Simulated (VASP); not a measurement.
YSn3: relaxation of cell and atoms with r2SCAN

YSn3:

```
Y Sn
1.0
     4.66600    0.00000    0.00000
     0.00000    4.66600    0.00000
     0.00000    0.00000    4.66600
Y Sn
1 3
Direct
  0.00000 0.00000 0.00000
  0.00000 0.50000 0.50000
  0.50000 0.00000 0.50000
  0.50000 0.50000 0.00000
```

```yaml
Program: VASP 6.6.1
Task: relaxation of cell and atoms
Functional: r2SCAN
Potentials_or_basis: VASP PAW PBE potentials, release 64 (Y_sv, Sn_d)
Cutoff: 600 eV
k_mesh: 5 × 5 × 5
Occupations: fermi-dirac, width 0.1 eV
Spin: no spin polarisation
Target_pressure: 20 GPa
Dipole_correction: no
Further_INCAR_settings: ALGO = Normal; EDIFF = 1e-06; IBRION = 2; EDIFFG = -0.01; NSW = 80; ISIF = 3
```

* Relaxed volume: 21.20 Å³/atom
* Relaxed cell: a = 4.394 Å, b = 4.394 Å, c = 4.394 Å, α = 90.00°, β = 90.00°, γ = 90.00°
* Space group after relaxing (to 0.05 Å): Pm-3m (No. 221)
* Energy change on relaxing (the enthalpy is what falls): +246.9 meV/atom
* Ionic steps: 5
* Pressure after relaxing: 20.0 GPa

Step by step:
| step | energy change (eV) | largest force (eV/Å) | pressure (GPa) | volume (Å³) |
| --- | --- | --- | --- | --- |
| 1 | 0.0000 | 0.0000 | 1.59 | 101.59 |
| 2 | 6.8708 | 0.0000 | 85.74 | 64.43 |
| 3 | 0.8499 | 0.0000 | 18.19 | 85.97 |
| 4 | 0.9480 | 0.0000 | 19.49 | 85.13 |
| 5 | 0.9876 | 0.0000 | 20.04 | 84.81 |

Final structure:
```
CELL_PARAMETERS angstrom
4.39358 0.00000 0.00000
0.00000 4.39358 0.00000
0.00000 0.00000 4.39358
ATOMIC_POSITIONS crystal
Y 0.00000 0.00000 0.00000
Sn 0.00000 0.50000 0.50000
Sn 0.50000 0.00000 0.50000
Sn 0.50000 0.50000 0.00000
```

Levels at points of the mesh, in eV from the Fermi level:
```csv
k point,band 24,band 25,band 26,band 27,band 28,band 29
"(0.00, 0.00, 0.00)",-4.01,-4.01,1.47,1.47,1.47,1.81
```

Wall time 11 min on 1 thread of Intel(R) Xeon(R) Platinum 8375C CPU @ 2.90GHz (Ice Lake), on a shared host, peak memory 0.29 GiB.

Caveat: the cell is relaxed towards a set pressure, so the enthalpy falls and the energy may rise; the volume moved by over 15 % at a fixed basis, so the end points are rough; the PAW data sets were made with another functional, which shifts forces and pressure a little; spin-orbit coupling is left out, which moves the levels of the heavy elements.
